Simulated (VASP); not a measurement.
Cost and result of VASP (PAW) for the bulk modulus of CdTe (zinc blende). Static lattice, third-order Birch-Murnaghan fit over five volumes. The cost counts the five points of the equation of state, each on the mesh and cut-off of its row, so the ratios hold those differences too. With PBE it took about 50 core-seconds. Times come from single runs on busy shared machines, so they are rough: good to a factor of about 2.

Measured: 43.7 GPa (as given by Elmahjoubi et al., (2023), arXiv:2303.01780). The measured value includes zero-point and thermal motion, which the static lattice leaves out, so the errors hold that difference too.

```csv
level,k-mesh,cut-off (eV),bulk modulus (GPa),error (%),cost over PBE
LDA,7×7×7,520,46.0,+5.3,within a factor of 2
PBEsol,7×7×7,520,41.2,-5.6,within a factor of 2
PBE,7×7×7,520,35.1,-19.7,reference
r2SCAN,7×7×7,520,40.3,-7.9,about 5 times
SCAN,7×7×7,520,40.5,-7.3,about 6 times
PBE0,6×6×6,520,40.48,-7.4,[?]
HSE06,6×6×6,520,[?],[?],[?]
```

Task: Complete the blanks.

Result: 
- PBE0, cost over PBE: about 70 times
- HSE06, bulk modulus (GPa): 39.8
- HSE06, error (%): -9.0
- HSE06, cost over PBE: about 80 times

Left out are levels that failed, ran on another kind of processor or have no fit band path; at most nine are shown.

The compound is CdTe in the zinc blende structure.
